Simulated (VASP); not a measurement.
# YSe (I4/mmm) in VASP: further runs

Runs on YSe. Level: PBEsol. Tasks: single point.

All numbers are computed with VASP 6.6.1; they aren't measurements. Logs are shortened: lines on timing, memory, paths and dates and some standing lists are left out, and cuts for length are marked.

### 1 The cell of the first run

Symmetry: I4/mmm, No. 139, tetragonal system. Conventional cell: a = 3.964 Å, b = 3.964 Å, c = 5.750 Å, α = 90.00°, β = 90.00°, γ = 90.00°. Within 3.7 Å of Y (site symmetry 4/mmm) lie 6 Se at 2.80 to 2.88 Å. Within 3.7 Å of Se (site symmetry 4/mmm) lie 6 Y at 2.80 to 2.88 Å.

### 2 Single point, PBEsol (strain -0.025 along x and y, +0.000 along z)

INCAR

```
SYSTEM = YSe
PREC = Accurate
ENCUT = 500
EDIFF = 1E-6
ISMEAR = 0
SIGMA = 0.15
LREAL = .FALSE.
LASPH = .TRUE.
NELM = 120
ALGO = Normal
ISIF = 2
LWAVE = .FALSE.
LCHARG = .TRUE.
GGA = PS
LELF = .TRUE.
LVHAR = .TRUE.
NBANDS = 16
GGA_COMPAT = .FALSE.
```

KPOINTS

```
regular mesh
0
G
  14 14 14
  0 0 0
```

POSCAR

```
YSe
1.0
    0.0000000000      2.8031250000      2.8750000000
    2.8031250000      0.0000000000      2.8750000000
    2.8031250000      2.8031250000      0.0000000000
Y Se
1 1
Direct
    0.0000000000      0.0000000000      0.0000000000
    0.5000000000      0.5000000000      0.5000000000
```

Potentials or basis: VASP PAW PBE potentials, release 64 (Y_sv, Se).

Started as:

```
cat potpaw_PBE.64/Y_sv/POTCAR potpaw_PBE.64/Se/POTCAR > POTCAR
mpirun -np 1 vasp_std > vasp.out
```

OUTCAR:

```text
SYSTEM = YSe
   PREC = Accurate
   ENCUT = 500
   EDIFF = 1E-6
   ISMEAR = 0
   LREAL = .FALSE.
   LASPH = .TRUE.
   NELM = 120
   ISIF = 2
   GGA = PS

 ion  position               nearest neighbor table
   1  0.000  0.000  0.000-   2 2.80   2 2.80   2 2.80   2 2.80   2 2.88   2 2.88
   2  0.500  0.500  0.500-   1 2.80   1 2.80   1 2.80   1 2.80   1 2.88   1 2.88

  LATTYP: Found a body centered tetragonal cell.
 ALAT       =     3.9642173920
 C/A-ratio  =     1.4504754486

  Lattice vectors:

 A1 = (  -2.8031250000,   0.0000000000,   2.8750000000)
 A2 = (   2.8031250000,   0.0000000000,   2.8750000000)
 A3 = (   0.0000000000,   2.8031250000,  -2.8750000000)

Analysis of symmetry for initial positions (statically):
=====================================================================
 Subroutine PRICEL returns:
 Original cell was already a primitive cell.

 Routine SETGRP: Setting up the symmetry group for a
 body centered tetragonal supercell.

 Subroutine GETGRP returns: Found 16 space group operations
 (whereof 16 operations were pure point group operations)
 out of a pool of 16 trial point group operations.

The static configuration has the point symmetry D_4h.

Analysis of symmetry for dynamics (positions and initial velocities):
=====================================================================
 Subroutine PRICEL returns:
 Original cell was already a primitive cell.

 Routine SETGRP: Setting up the symmetry group for a
 body centered tetragonal supercell.

 Subroutine GETGRP returns: Found 16 space group operations
 (whereof 16 operations were pure point group operations)
 out of a pool of 16 trial point group operations.

The dynamic configuration has the point symmetry D_4h.

 Subroutine INISYM returns: Found 16 space group operations
 (whereof 16 operations are pure point group operations),
 and found     1 'primitive' translations

----------------------------------------------------------------------------------------

                                     Primitive cell

  volume of cell :      45.1807

  direct lattice vectors                    reciprocal lattice vectors
     0.000000000  2.803125000  2.875000000    -0.178372352  0.178372352  0.173913043
     2.803125000  0.000000000  2.875000000     0.178372352 -0.178372352  0.173913043
     2.803125000  2.803125000  0.000000000     0.178372352  0.178372352 -0.173913043

  length of vectors
     4.015362345  4.015362345  3.964217392     0.306397028  0.306397028  0.306397028

  position of ions in fractional coordinates (direct lattice)
     0.000000000  0.000000000  0.000000000
     0.500000000  0.500000000  0.500000000

[... 79 lines left out ...]
   NSW    =      0    number of steps for IOM
   IBRION =     -1    ionic relax: 0-MD 1-quasi-New 2-CG
   NFREE  =      0    steps in history (QN), initial steepest desc. (CG)
   ISIF   =      2    stress and relaxation
   ISYM   =      2    0-nonsym 1-usesym 2-fastsym
   POTIM  = 0.5000    time-step for ionic-motion
   TEBEG  =    0.0;   TEEND  =   0.0 temperature during run
   PSTRESS=    0.0 pullay stress
   NELECT =      17.0000    total number of electrons
   NUPDOWN=      -1.0000    fix difference up-down
   EMIN   =  10.00;   EMAX   =-10.00  energy-range for DOS
   EFERMI =   0.00;   METHOD = LEGACY
   ISMEAR =     0;   SIGMA  =   0.15  broadening in eV -4-tet -1-fermi 0-gaus
   EFERMI_NEDOS =   21; number of points for ismear=-14 and -15
   IALGO  =     38    algorithm
   IMIX   =      4    mixing-type and parameters
     AMIX     =   0.40;   BMIX     =  1.00
     AMIX_MAG =   1.60;   BMIX_MAG =  1.00
  volume/ion in A,a.u.               =      22.59       152.45
  Fermi-wavevector in a.u.,A,eV,Ry     =   1.181880  2.233430 19.005181  1.396841
  Thomas-Fermi vector in A             =   2.318145
   LORBIT       =      0    0 simple, 1 ext, 2 COOP (PROOUT), +10 PAW based schemes
   GGA     = PS    functional components
   LHFCALC =     F    Hartree Fock is set to
   AEXX    =    0.0000 exact exchange contribution
   IVDW    =     0    specifies the selected vdW correction
   LEPSILON=     F    determine dielectric tensor
   LRPA    =     F    only Hartree local field effects (RPA)
 non-spin polarized calculation
 Gauss-broadening in eV      SIGMA  =   0.15
  energy-cutoff  :      500.00
  volume of cell :       45.18
 maximum number of plane-waves:      1171
 NGX is ok and might be reduce to    30
   NGX = 15   NGY = 15   NGZ = 15

 number of electron      17.0000001 magnetization

 Free energy of the ion-electron system (eV)
  ---------------------------------------------------
  ext. energy  EPLUGINS =         0.00000000
  ---------------------------------------------------
  free energy    TOTEN  =       -14.37250824 eV

  energy without entropy =      -14.36046378  energy(sigma->0) =      -14.36648601

 E-fermi :   6.1831     XC(G=0): -10.5457

 val. band max:        6.1793801921   @ k =   0.2857  -0.0000   0.0714
 cond. band min:       6.1861144864   @ k =  -0.1429   0.0000   0.0714
 fundamental gap:      0.0067342944
 Fermi energy:         6.1830644320

 k-point     1 :       0.0000    0.0000    0.0000
  band No.  band energies     occupation
      1     -37.2142      2.00000
      2     -17.2145      2.00000
      3     -17.2145      2.00000
      4     -17.2093      2.00000
      5      -9.1052      2.00000
      6       3.1822      2.00000
[... 433 lines left out ...]
      3     -17.2444      2.00000
      4     -17.2408      2.00000
      5      -8.5575      2.00000
      6       0.6112      2.00000
[... 8 lines left out ...]
     15      13.7101      0.00000
     16      14.7317      0.00000

 [... further k-points ...]

------------------------ aborting loop because EDIFF is reached ----------------------------------------

  FORCE on cell =-STRESS in cart. coord.  units (eV):
  Direction    XX          YY          ZZ          XY          YZ          ZX
  --------------------------------------------------------------------------------------
  -------------------------------------------------------------------------------------
  Total        1.0648952      1.0648952     -0.4384547      0.0000000      0.0000000     -0.0000000
  in kB       37.7628426     37.7628426    -15.5482880      0.0000000      0.0000000     -0.0000000
  external PRESSURE =      19.9924657 kB  Pullay stress =       0.0000000 kB

 VOLUME and BASIS-vectors are now :
 -----------------------------------------------------------------------------
  energy-cutoff  :      500.00
  volume of cell :       45.18
      direct lattice vectors                 reciprocal lattice vectors
     0.000000000  2.803125000  2.875000000    -0.178372352  0.178372352  0.173913043
     2.803125000  0.000000000  2.875000000     0.178372352 -0.178372352  0.173913043
     2.803125000  2.803125000  0.000000000     0.178372352  0.178372352 -0.173913043

 POSITION                                       TOTAL-FORCE (eV/Angst)
 -----------------------------------------------------------------------------------
      0.00000      0.00000      0.00000         0.000000     -0.000000      0.000000
      2.80313      2.80313      2.87500        -0.000000      0.000000     -0.000000
 -----------------------------------------------------------------------------------
    total drift:                               -0.000000      0.000000      0.000000

  FREE ENERGIE OF THE ION-ELECTRON SYSTEM (eV)
  ---------------------------------------------------
  free  energy   TOTEN  =       -14.3725082399 eV

  energy  without entropy=      -14.3604637812  energy(sigma->0) =      -14.36648601
```

OSZICAR:

```text
N       E                     dE             d eps       ncg     rms          rms(c)
DAV:   1     0.577984137833E+02    0.57798E+02   -0.77516E+03  7808   0.945E+02
DAV:   2    -0.118765770584E+02   -0.69675E+02   -0.65919E+02 10704   0.200E+02
DAV:   3    -0.149085954957E+02   -0.30320E+01   -0.30138E+01 10120   0.330E+01
DAV:   4    -0.149838462996E+02   -0.75251E-01   -0.75226E-01 10280   0.500E+00
DAV:   5    -0.149855703469E+02   -0.17240E-02   -0.17240E-02  9896   0.629E-01    0.266E+01
DAV:   6    -0.144409397311E+02    0.54463E+00   -0.66279E-01  9240   0.514E+00    0.188E+01
DAV:   7    -0.143923882593E+02    0.48551E-01   -0.44240E-01 11368   0.415E+00    0.416E+00
DAV:   8    -0.143731635870E+02    0.19225E-01   -0.10159E-01  9056   0.209E+00    0.296E-01
DAV:   9    -0.143725223482E+02    0.64124E-03   -0.64628E-03  9000   0.565E-01    0.142E-01
DAV:  10    -0.143725029734E+02    0.19375E-04   -0.23681E-04 10160   0.126E-01    0.132E-01
DAV:  11    -0.143725107195E+02   -0.77460E-05   -0.38016E-05  9296   0.497E-02    0.584E-02
DAV:  12    -0.143725085526E+02    0.21668E-05   -0.54467E-06  9752   0.181E-02    0.654E-03
DAV:  13    -0.143725082399E+02    0.31272E-06   -0.38106E-07  5472   0.465E-03
   1 F= -.14372508E+02 E0= -.14366486E+02  d E =-.120445E-01
```

Wall time 92 s (1 thread of Intel Xeon Platinum 8488C (Sapphire Rapids), shared host); peak memory 0.33 GiB.

What came out:

* Free energy: -14.3725 eV
* Pressure: 2.0 GPa
* Band gap on the k mesh: zero (an odd number of electrons rules out a gap without spin polarisation)

Caveat: the cell differs from its parent crystal (strain -0.025 along x and y, +0.000 along z); the stress differs along the axes, from -2 to 4 GPa; the PAW data sets were made with another functional, which shifts forces and pressure a little.

### 3 Single point, PBEsol (strain +0.000 along x and y, -0.025 along z)

INCAR

```
SYSTEM = YSe
PREC     = Accurate       ! precision mode
ENCUT    = 500            ! plane-wave cutoff, eV
EDIFF    = 1E-6           ! SCF threshold, eV
ISMEAR   = 0              ! smearing method
SIGMA    = 0.15           ! smearing width, eV
LREAL    = .False.        ! projectors in reciprocal space
LASPH    = .True.         ! aspherical terms in the spheres
NELM     = 120            ! most SCF steps
ALGO     = Normal         ! electronic algorithm
ISIF     = 2              ! what is computed and relaxed
LWAVE    = .False.        ! write WAVECAR
LCHARG   = .False.        ! write CHGCAR
GGA      = PS             ! functional
NBANDS   = 16             ! bands
GGA_COMPAT= .False.
```

KPOINTS

```
Automatic mesh
0
Gamma
  14 14 14
  0 0 0
```

POSCAR

```
YSe
1.0
    0.0000000000      2.8750000000      2.8031250000
    2.8750000000      0.0000000000      2.8031250000
    2.8750000000      2.8750000000      0.0000000000
Y Se
1 1
Direct
    0.0000000000      0.0000000000      0.0000000000
    0.5000000000      0.5000000000      0.5000000000
```

Potentials or basis: VASP PAW PBE potentials, release 64 (Y_sv, Se).

Started as:

```
cat potpaw_PBE.64/Y_sv/POTCAR potpaw_PBE.64/Se/POTCAR > POTCAR
mpirun -np 1 vasp_std > vasp.out
```

OUTCAR:

```text
SYSTEM = YSe
   PREC = Accurate
   ENCUT = 500
   EDIFF = 1E-6
   ISMEAR = 0
   LREAL = .False.
   LASPH = .True.
   NELM = 120
   ISIF = 2
   GGA = PS

 ion  position               nearest neighbor table
   1  0.000  0.000  0.000-   2 2.80   2 2.80   2 2.88   2 2.88   2 2.88   2 2.88
   2  0.500  0.500  0.500-   1 2.80   1 2.80   1 2.88   1 2.88   1 2.88   1 2.88

  LATTYP: Found a body centered tetragonal cell.
 ALAT       =     4.0658639918
 C/A-ratio  =     1.3788582233

  Lattice vectors:

 A1 = (   0.0000000000,  -2.8750000000,  -2.8031250000)
 A2 = (   0.0000000000,   2.8750000000,  -2.8031250000)
 A3 = (   2.8750000000,   0.0000000000,   2.8031250000)

Analysis of symmetry for initial positions (statically):
=====================================================================
 Subroutine PRICEL returns:
 Original cell was already a primitive cell.

 Routine SETGRP: Setting up the symmetry group for a
 body centered tetragonal supercell.

 Subroutine GETGRP returns: Found 16 space group operations
 (whereof 16 operations were pure point group operations)
 out of a pool of 16 trial point group operations.

The static configuration has the point symmetry D_4h.

[... 161 lines left out ...]
 E-fermi :   6.0034     XC(G=0): -10.4319

 val. band max:        6.0003659260   @ k =   0.0714   0.0000   0.0000
 cond. band min:       6.0099845802   @ k =   0.2857   0.0714   0.0000
 fundamental gap:      0.0096186541
 Fermi energy:         6.0033997286

 k-point     1 :       0.0000    0.0000    0.0000
  band No.  band energies     occupation
      1     -37.4802      2.00000
      2     -17.4770      2.00000
      3     -17.4708      2.00000
      4     -17.4708      2.00000
      5      -9.2034      2.00000
      6       3.0081      2.00000
[... 433 lines left out ...]
      3     -17.5045      2.00000
      4     -17.4965      2.00000
      5      -8.6185      2.00000
      6       0.4001      2.00000
[... 8 lines left out ...]
     15      13.7092      0.00000
     16      14.5259      0.00000

 [... further k-points ...]

------------------------ aborting loop because EDIFF is reached ----------------------------------------

  FORCE on cell =-STRESS in cart. coord.  units (eV):
  Direction    XX          YY          ZZ          XY          YZ          ZX
  --------------------------------------------------------------------------------------
  -------------------------------------------------------------------------------------
  Total       -0.5764760     -0.5764760      0.9076288      0.0000000      0.0000000     -0.0000000
  in kB      -19.9316675    -19.9316675     31.3812838      0.0000000      0.0000000     -0.0000000
  external PRESSURE =      -2.8273504 kB  Pullay stress =       0.0000000 kB

 VOLUME and BASIS-vectors are now :
 -----------------------------------------------------------------------------
  energy-cutoff  :      500.00
  volume of cell :       46.34
      direct lattice vectors                 reciprocal lattice vectors
     0.000000000  2.875000000  2.803125000    -0.173913043  0.173913043  0.178372352
     2.875000000  0.000000000  2.803125000     0.173913043 -0.173913043  0.178372352
     2.875000000  2.875000000  0.000000000     0.173913043  0.173913043 -0.178372352

 POSITION                                       TOTAL-FORCE (eV/Angst)
 -----------------------------------------------------------------------------------
      0.00000      0.00000      0.00000        -0.000000      0.000000      0.000000
      2.87500      2.87500      2.80313         0.000000     -0.000000      0.000000
 -----------------------------------------------------------------------------------
    total drift:                               -0.000000      0.000000      0.000000

  FREE ENERGIE OF THE ION-ELECTRON SYSTEM (eV)
  ---------------------------------------------------
  free  energy   TOTEN  =       -14.3779838978 eV

  energy  without entropy=      -14.3657410445  energy(sigma->0) =      -14.37186247
```

stdout:

```text
POSCAR found type information on POSCAR Y Se
 POSCAR found :  2 types and       2 ions
 scaLAPACK will be used
 -----------------------------------------------------------------------------
|                                                                             |
|                                                                             |
|     You enforced a specific xc type in the INCAR file but a different       |
|     I HOPE YOU KNOW WHAT YOU ARE DOING!                                     |
|                                                                             |
 -----------------------------------------------------------------------------

 LDA part: xc-table for (Slater+PW92), standard interpolation
 POSCAR, INCAR and KPOINTS ok, starting setup
 FFT: planning ... GRIDC
 FFT: planning ... GRID_SOFT
 FFT: planning ... GRID
 WAVECAR not read
 entering main loop
```

Wall time 93 s (1 thread of Intel Xeon Platinum 8488C (Sapphire Rapids), shared host); peak memory 0.34 GiB.

What came out:

```yaml
Free_energy: -14.3780 eV
Pressure: -0.3 GPa
Band_gap_on_the_k_mesh: zero (an odd number of electrons rules out a gap without spin polarisation)
```

Caveat: the cell differs from its parent crystal (strain +0.000 along x and y, -0.025 along z); the stress differs along the axes, from -2 to 3 GPa; the PAW data sets were made with another functional, which shifts forces and pressure a little.
